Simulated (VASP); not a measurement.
# La3Zn (Pm-3m) in VASP: notebook

La3Zn is run at these levels: PBEsol; tasks: single point.

All numbers are computed with VASP 6.6.1; they aren't measurements. Logs are shortened: lines on timing, memory, paths and dates and some standing lists are left out, and cuts for length are marked.

## Step 1: The cell of the first run

Symmetry: Pm-3m, No. 221, cubic system. The conventional cell has a = 5.005 Å, b = 5.005 Å, c = 5.005 Å, α = 90.00°, β = 90.00°, γ = 90.00°. La (site symmetry 4/mmm) has 8 La at 3.54 Å and 4 Zn at 3.54 Å within 4.7 Å. Within 4.7 Å of Zn (site symmetry m-3m) lie 12 La at 3.54 Å.

## Step 2: Single point, PBEsol

Input file INCAR:

```
SYSTEM = La3Zn
PREC = Accurate ; ENCUT = 520
EDIFF = 1E-6 ; ISMEAR = -1
SIGMA = 0.15 ; LREAL = .False.
LASPH = .True. ; NELM = 80
ALGO = Normal ; ISIF = 2
LWAVE = .False. ; LCHARG = .False.
GGA = PS ; NBANDS = 30
```

Input file KPOINTS:

```
Automatic mesh
0
Gamma
  5 5 5
  0 0 0
```

Input file POSCAR:

```
La3Zn
1.0
    5.0046868686      0.0000000000      0.0000000000
    0.0000000000      5.0046868686      0.0000000000
    0.0000000000      0.0000000000      5.0046868686
La Zn
3 1
Direct
    0.0000000000      0.5000000000      0.5000000000
    0.5000000000      0.0000000000      0.5000000000
    0.5000000000      0.5000000000      0.0000000000
    0.0000000000      0.0000000000      0.0000000000
```

Potentials or basis: VASP PAW PBE potentials, release 64 (La, Zn).

On the command line:

```sh
$ cat potpaw_PBE.64/La/POTCAR potpaw_PBE.64/Zn/POTCAR > POTCAR
$ mpirun -np 1 vasp_std > vasp.out
```

OUTCAR:

```text
SYSTEM = La3Zn
   PREC = Accurate
   ENCUT = 520
   EDIFF = 1E-6
   ISMEAR = -1
   LREAL = .False.
   LASPH = .True.
   NELM = 80
   ISIF = 2
   GGA = PS

 ion  position               nearest neighbor table
   1  0.000  0.500  0.500-   2 3.54   3 3.54   3 3.54   2 3.54   2 3.54   3 3.54   3 3.54   2 3.54

   2  0.500  0.000  0.500-   1 3.54   3 3.54   3 3.54   1 3.54   3 3.54   3 3.54   1 3.54   1 3.54

   3  0.500  0.500  0.000-   1 3.54   2 3.54   1 3.54   2 3.54   2 3.54   2 3.54   1 3.54   1 3.54

   4  0.000  0.000  0.000-

  LATTYP: Found a simple cubic cell.
 ALAT       =     5.0046868686

  Lattice vectors:

 A1 = (   5.0046868686,   0.0000000000,   0.0000000000)
 A2 = (   0.0000000000,   5.0046868686,   0.0000000000)
 A3 = (   0.0000000000,   0.0000000000,   5.0046868686)

Analysis of symmetry for initial positions (statically):
=====================================================================
 Subroutine PRICEL returns:
 Original cell was already a primitive cell.

 Routine SETGRP: Setting up the symmetry group for a
 simple cubic supercell.

 Subroutine GETGRP returns: Found 48 space group operations
 (whereof 48 operations were pure point group operations)
 out of a pool of 48 trial point group operations.

The static configuration has the point symmetry O_h .

Analysis of symmetry for dynamics (positions and initial velocities):
=====================================================================
 Subroutine PRICEL returns:
 Original cell was already a primitive cell.

 Routine SETGRP: Setting up the symmetry group for a
 simple cubic supercell.

 Subroutine GETGRP returns: Found 48 space group operations
 (whereof 48 operations were pure point group operations)
 out of a pool of 48 trial point group operations.

The dynamic configuration has the point symmetry O_h .

 Subroutine INISYM returns: Found 48 space group operations
 (whereof 48 operations are pure point group operations),
 and found     1 'primitive' translations

----------------------------------------------------------------------------------------

                                     Primitive cell

  volume of cell :     125.3518

  direct lattice vectors                    reciprocal lattice vectors
     5.004686869  0.000000000  0.000000000     0.199812701  0.000000000  0.000000000
     0.000000000  5.004686869  0.000000000     0.000000000  0.199812701  0.000000000
     0.000000000  0.000000000  5.004686869     0.000000000  0.000000000  0.199812701

  length of vectors
     5.004686869  5.004686869  5.004686869     0.199812701  0.199812701  0.199812701

  position of ions in fractional coordinates (direct lattice)
     0.000000000  0.500000000  0.500000000
     0.500000000  0.000000000  0.500000000
     0.500000000  0.500000000  0.000000000
     0.000000000  0.000000000  0.000000000

  ion indices of the primitive-cell ions
   primitive index   ion index
                 1           1
                 2           2
                 3           3
                 4           4

----------------------------------------------------------------------------------------

 KPOINTS: Automatic mesh

Automatic generation of k-mesh.
 Grid dimensions read from file:
 generate k-points for:    5    5    5

 Generating k-lattice:

  Cartesian coordinates                     Fractional coordinates (reciprocal lattice)
     0.039962540  0.000000000  0.000000000     0.200000000  0.000000000  0.000000000
     0.000000000  0.039962540  0.000000000     0.000000000  0.200000000  0.000000000
     0.000000000  0.000000000  0.039962540     0.000000000  0.000000000  0.200000000

  Length of vectors
     0.039962540  0.039962540  0.039962540

  Shift w.r.t. Gamma in fractional coordinates (k-lattice)
     0.000000000  0.000000000  0.000000000

 Subroutine IBZKPT returns following result:
 ===========================================

 Found     10 irreducible k-points:

 Following reciprocal coordinates:
            Coordinates               Weight
  0.000000  0.000000  0.000000      1.000000
  0.200000  0.000000  0.000000      6.000000
  0.400000  0.000000  0.000000      6.000000
  0.200000  0.200000  0.000000     12.000000
  0.400000  0.200000  0.000000     24.000000
  0.400000  0.400000  0.000000     12.000000
  0.200000  0.200000  0.200000      8.000000
  0.400000  0.200000  0.200000     24.000000
  0.400000  0.400000  0.200000     24.000000
  0.400000  0.400000  0.400000      8.000000
   k-points           NKPTS =     10   k-points in BZ     NKDIM =     10   number of bands    NBANDS=     30
   number of dos      NEDOS =    301   number of ions     NIONS =      4
   total plane-waves  NPLWV =  64000
   dimension x,y,z NGX =    40 NGY =   40 NGZ =   40
   dimension x,y,z NGXF=    80 NGYF=   80 NGZF=   80
   ions per type =               3   1
   NGX,Y,Z   is equivalent  to a cutoff of  13.29, 13.29, 13.29 a.u.
   NGXF,Y,Z  is equivalent  to a cutoff of  26.57, 26.57, 26.57 a.u.
 SYSTEM =  La3Zn
   PREC   = accura    normal or accurate (medium, high low for compatibility)
   ISTART =      0    job   : 0-new  1-cont  2-samecut
   ICHARG =      2    charge: 1-file 2-atom 10-const
   ISPIN  =      1    spin polarized calculation?
   LNONCOLLINEAR =      F non collinear calculations
   LSORBIT =      F    spin-orbit coupling
   LASPH  =      T    aspherical Exc in radial PAW
   ENCUT  =  520.0 eV  38.22 Ry    6.18 a.u.   9.31  9.31  9.31*2*pi/ulx,y,z
   NELM   =     80;   NELMIN=  2; NELMDL= -5     # of ELM steps
   EDIFF  = 0.1E-05   stopping-criterion for ELM
   LREAL  =      F    real-space projection
   EDIFFG = 0.1E-04   stopping-criterion for IOM
   NSW    =      0    number of steps for IOM
   IBRION =     -1    ionic relax: 0-MD 1-quasi-New 2-CG
   NFREE  =      0    steps in history (QN), initial steepest desc. (CG)
   ISIF   =      2    stress and relaxation
   ISYM   =      2    0-nonsym 1-usesym 2-fastsym
   POTIM  = 0.5000    time-step for ionic-motion
   TEBEG  =    0.0;   TEEND  =   0.0 temperature during run
   PSTRESS=    0.0 pullay stress
   NELECT =      45.0000    total number of electrons
   NUPDOWN=      -1.0000    fix difference up-down
   EMIN   =  10.00;   EMAX   =-10.00  energy-range for DOS
   EFERMI =   0.00;   METHOD = LEGACY
   ISMEAR =    -1;   SIGMA  =   0.15  broadening in eV -4-tet -1-fermi 0-gaus
   EFERMI_NEDOS =   21; number of points for ismear=-14 and -15
   IALGO  =     38    algorithm
   IMIX   =      4    mixing-type and parameters
     AMIX     =   0.40;   BMIX     =  1.00
     AMIX_MAG =   1.60;   BMIX_MAG =  1.00
  volume/ion in A,a.u.               =      31.34       211.48
  Fermi-wavevector in a.u.,A,eV,Ry     =   1.163506  2.198708 18.418847  1.353747
  Thomas-Fermi vector in A             =   2.300055
   LORBIT       =      0    0 simple, 1 ext, 2 COOP (PROOUT), +10 PAW based schemes
   GGA     = PS    functional components
   LHFCALC =     F    Hartree Fock is set to
   AEXX    =    0.0000 exact exchange contribution
   IVDW    =     0    specifies the selected vdW correction
   LEPSILON=     F    determine dielectric tensor
   LRPA    =     F    only Hartree local field effects (RPA)
 non-spin polarized calculation
  energy-cutoff  :      520.00
  volume of cell :      125.35
 maximum number of plane-waves:      3407
 NGX is ok and might be reduce to    40
   NGX = 19   NGY = 19   NGZ = 19

 number of electron      45.0000021 magnetization

 Free energy of the ion-electron system (eV)
  ---------------------------------------------------
  ext. energy  EPLUGINS =         0.00000000
  ---------------------------------------------------
  free energy    TOTEN  =       -17.96599799 eV

  energy without entropy =      -17.55460970  energy(sigma->0) =      -17.76030384

 E-fermi :   7.0247     XC(G=0):  -9.9685

 val. band max:        6.9775200996   @ k =   0.4000   0.4000   0.2000
 cond. band min:       7.0533924251   @ k =   0.4000   0.4000   0.2000
 fundamental gap:      0.0758723255
 Fermi energy:         7.0247228771

 k-point     1 :       0.0000    0.0000    0.0000
  band No.  band energies     occupation
      1     -25.7741      2.00000
      2     -25.4053      2.00000
      3     -25.4053      2.00000
      4     -10.0486      2.00000
      5     -10.0486      2.00000
      6     -10.0486      2.00000
[... 22 lines left out ...]
     29       8.9818      0.00000
     30       9.0045      0.00000

 k-point     2 :       0.2000    0.0000    0.0000
  band No.  band energies     occupation
      1     -25.7440      2.00000
      2     -25.4371      2.00000
      3     -25.4048      2.00000
      4      -9.9781      2.00000
      5      -9.9781      2.00000
      6      -9.9395      2.00000
[... 22 lines left out ...]
     29       8.8373      0.00001
     30       8.9818      0.00000

 k-point     3 :       0.4000    0.0000    0.0000
  band No.  band energies     occupation
      1     -25.6735      2.00000
      2     -25.5103      2.00000
      3     -25.4039      2.00000
      4      -9.8279      2.00000
      5      -9.8279      2.00000
      6      -9.6328      2.00000
[... 22 lines left out ...]
     29       8.4108      0.00019
     30       8.8366      0.00001

 k-point     4 :       0.2000    0.2000    0.0000
  band No.  band energies     occupation
      1     -25.7160      2.00000
      2     -25.4484      2.00000
      3     -25.4218      2.00000
      4     -10.0355      2.00000
      5      -9.9049      2.00000
      6      -9.7394      2.00000
[... 22 lines left out ...]
     29       8.7561      0.00002
     30       8.8397      0.00001

 k-point     5 :       0.4000    0.2000    0.0000
  band No.  band energies     occupation
      1     -25.6494      2.00000
      2     -25.5101      2.00000
      3     -25.4274      2.00000
      4      -9.9399      2.00000
      5      -9.7442      2.00000
      6      -9.6204      2.00000
[... 22 lines left out ...]
     29       8.6773      0.00003
     30       8.8389      0.00001

 k-point     6 :       0.4000    0.4000    0.0000
  band No.  band energies     occupation
      1     -25.5894      2.00000
      2     -25.5167      2.00000
      3     -25.4798      2.00000
      4      -9.9995      2.00000
      5      -9.8552      2.00000
      6      -9.5364      2.00000
[... 22 lines left out ...]
     29       8.8258      0.00001
     30       8.8449      0.00001

 k-point     7 :       0.2000    0.2000    0.2000
  band No.  band energies     occupation
      1     -25.6905      2.00000
      2     -25.4478      2.00000
      3     -25.4478      2.00000
      4     -10.1382      2.00000
      5      -9.7060      2.00000
      6      -9.7060      2.00000
[... 22 lines left out ...]
     29       8.7674      0.00002
     30       8.8358      0.00001

 k-point     8 :       0.4000    0.2000    0.2000
  band No.  band energies     occupation
      1     -25.6291      2.00000
      2     -25.5099      2.00000
      3     -25.4467      2.00000
      4     -10.1256      2.00000
      5      -9.6754      2.00000
      6      -9.6366      2.00000
[... 22 lines left out ...]
     29       8.7885      0.00002
     30       8.8162      0.00001

 k-point     9 :       0.4000    0.4000    0.2000
  band No.  band energies     occupation
      1     -25.5783      2.00000
      2     -25.5159      2.00000
      3     -25.4893      2.00000
      4     -10.2482      2.00000
      5      -9.8679      2.00000
      6      -9.6444      2.00000
[... 22 lines left out ...]
     29       8.8043      0.00001
     30       8.8774      0.00001

 k-point    10 :       0.4000    0.4000    0.4000
  band No.  band energies     occupation
      1     -25.5504      2.00000
      2     -25.5146      2.00000
      3     -25.5146      2.00000
      4     -10.4806      2.00000
      5      -9.8698      2.00000
      6      -9.8554      2.00000
[... 22 lines left out ...]
     29       8.6626      0.00004
     30       8.8986      0.00001

------------------------ aborting loop because EDIFF is reached ----------------------------------------

  FORCE on cell =-STRESS in cart. coord.  units (eV):
  Direction    XX          YY          ZZ          XY          YZ          ZX
  --------------------------------------------------------------------------------------
  -------------------------------------------------------------------------------------
  Total       -2.2947729     -2.2947729     -2.2947729     -0.0000000      0.0000000     -0.0000000
  in kB      -29.3305069    -29.3305069    -29.3305069     -0.0000000      0.0000000     -0.0000000
  external PRESSURE =     -29.3305069 kB  Pullay stress =       0.0000000 kB

 VOLUME and BASIS-vectors are now :
 -----------------------------------------------------------------------------
  energy-cutoff  :      520.00
  volume of cell :      125.35
      direct lattice vectors                 reciprocal lattice vectors
     5.004686869  0.000000000  0.000000000     0.199812701  0.000000000  0.000000000
     0.000000000  5.004686869  0.000000000     0.000000000  0.199812701  0.000000000
     0.000000000  0.000000000  5.004686869     0.000000000  0.000000000  0.199812701

 POSITION                                       TOTAL-FORCE (eV/Angst)
 -----------------------------------------------------------------------------------
      0.00000      2.50234      2.50234         0.000000      0.000000      0.000000
      2.50234      0.00000      2.50234         0.000000      0.000000      0.000000
      2.50234      2.50234      0.00000         0.000000      0.000000      0.000000
      0.00000      0.00000      0.00000         0.000000      0.000000      0.000000
 -----------------------------------------------------------------------------------
    total drift:                                0.000000     -0.000000     -0.000000

  FREE ENERGIE OF THE ION-ELECTRON SYSTEM (eV)
  ---------------------------------------------------
  free  energy   TOTEN  =       -17.9659979853 eV

  energy  without entropy=      -17.5546097006  energy(sigma->0) =      -17.76030384
```

Run time: 63 s. Hardware: 1 thread of Intel Xeon Platinum 8559C (Emerald Rapids), shared host; peak memory 0.25 GiB.

Results:

```yaml
Free_energy: -17.9660 eV
Pressure: -2.9 GPa
Band_gap_on_the_k_mesh: zero (an odd number of electrons rules out a gap without spin polarisation)
```

Caveat: the PAW data sets were made with another functional, which shifts forces and pressure a little; spin-orbit coupling is left out, which moves the levels of the heavy elements.

## Step 3: Single point, PBEsol

This run uses another cell than the first one, of 32.10 Å³/atom.

Input file INCAR:

```
PREC = Accurate ; ENCUT = 520
EDIFF = 1E-6 ; ISMEAR = -1
SIGMA = 0.15 ; LREAL = False
LASPH = True ; NELM = 80
ALGO = Normal ; ISIF = 2
LWAVE = False ; LCHARG = False
GGA = PS ; NBANDS = 30
```

Input file KPOINTS:

```
Automatic mesh
0
Gamma
  5 5 5
```

Input file POSCAR:

```
La3Zn
1.0
    5.0450489897      0.0000000000      0.0000000000
    0.0000000000      5.0450489897      0.0000000000
    0.0000000000      0.0000000000      5.0450489897
La Zn
3 1
Direct
    0.0000000000      0.5000000000      0.5000000000
    0.5000000000      0.0000000000      0.5000000000
    0.5000000000      0.5000000000      0.0000000000
    0.0000000000      0.0000000000      0.0000000000
```

Potentials or basis: VASP PAW PBE potentials, release 64 (La, Zn).

On the command line:

```sh
$ cat potpaw_PBE.64/La/POTCAR potpaw_PBE.64/Zn/POTCAR > POTCAR
$ mpirun -np 1 vasp_std > vasp.out
```

Wall time 75 s (1 thread of Intel Xeon Platinum 8559C (Emerald Rapids), shared host); peak memory 0.25 GiB.

The run converged. Its results:

```
Free energy            : -17.9037 eV
Pressure               : -3.6 GPa
Band gap on the k mesh : zero (an odd number of electrons rules out a gap without spin polarisation)
```

Levels at points of the mesh, in eV from the Fermi level:
```csv
k point,band 21,band 22,band 23,band 24,band 25,band 26
"(0.00, 0.00, 0.00)",-0.80,-0.80,-0.76,-0.76,1.31,1.31
```

Caveat: the cell stands under tension; the PAW data sets were made with another functional, which shifts forces and pressure a little; spin-orbit coupling is left out, which moves the levels of the heavy elements.
